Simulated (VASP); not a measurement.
## Germanium: free energy less that at the narrowest width against gaussian width σ, fitted and tested on a withheld row

System: Germanium, 2 Ge in the cell, space group Fd-3m. From the study “How smearing and precision settings change a VASP run on Germanium”.

Method: convergence of PBEsol results with the smearing; plane waves and PAW (VASP 6.6.1). The fastest converged run is PREC = Medium, at 3.4 s against 5.8 s; on a shared host such times are rough. Forces vanish by symmetry in this cell, so the series can't test them.

One cell and one 8×8×8 mesh.

Computed values, one withheld:

| Gaussian width σ (eV) | free energy less that at the narrowest width (meV/atom) |
| --- | --- |
| 0.01 | 0.00 |
| 0.05 | -0.07 |
| 0.1 | -0.18 |
| 0.2 | ? |
| 0.5 | -4.49 |

Fit the rows given and predict the free energy less that at the narrowest width at gaussian width σ = 0.2 eV.

**Law.** In a metal whose density of states N is smooth at the Fermi level, smearing lowers the free energy by N σ²/4; the slope and curvature of N add a term in σ⁴, so the fit is a parabola in s = σ². In symbols, F = c0 + c1 s + c2 s², with free energy less that at the narrowest width in meV/atom.

**Fit.** Least squares on 4 rows gives c0 = -0.010428, c1 = -17.3393 and c2 = -2.316.

| Gaussian width σ (eV) | s | computed | fit | computed − fit |
| --- | --- | --- | --- | --- |
| 0.01 | 1.000e-4 | 0.00 | -0.012 | 0.012 |
| 0.05 | 0.0025 | -0.07 | -0.054 | -0.016 |
| 0.1 | 0.01 | -0.18 | -0.184 | 0.004 |
| 0.5 | 0.25 | -4.49 | -4.490 | 0.000 |

The linear term gives N = 0.069 states per eV and atom, an average over the width; on a finite mesh the narrowest widths see single levels, not a smooth N.

**Prediction.** At gaussian width σ = 0.2 eV, s = 0.04, so the law predicts -0.708 meV/atom. The computed value is -0.58 meV/atom, 0.128 above the prediction. The row lies between fitted rows, so this is an interpolation.

So the prediction fails: the law follows the fitted rows but not this one.

Wall times in the study that this comes from, which may hold more runs than are used here (VASP, SCF, PBEsol, Ge, 2 atoms, k-mesh 8×8×8, cutoff 410 eV): 11 runs, 5.6 to 6.8 s each, on 2 MPI ranks of Intel Xeon 6975P-C (Granite Rapids), shared host.

[Hosts, paths, dates, database ids (printed as entryN), source tags and the programs' standing remarks are cut or masked in the printed files.]

[A measured line is paired with the nearest computed mode of its activity, which favours agreement.]

[In band tables of VASP the shares of atoms and orbitals are scaled to a sum of 1 inside the atoms' spheres.]
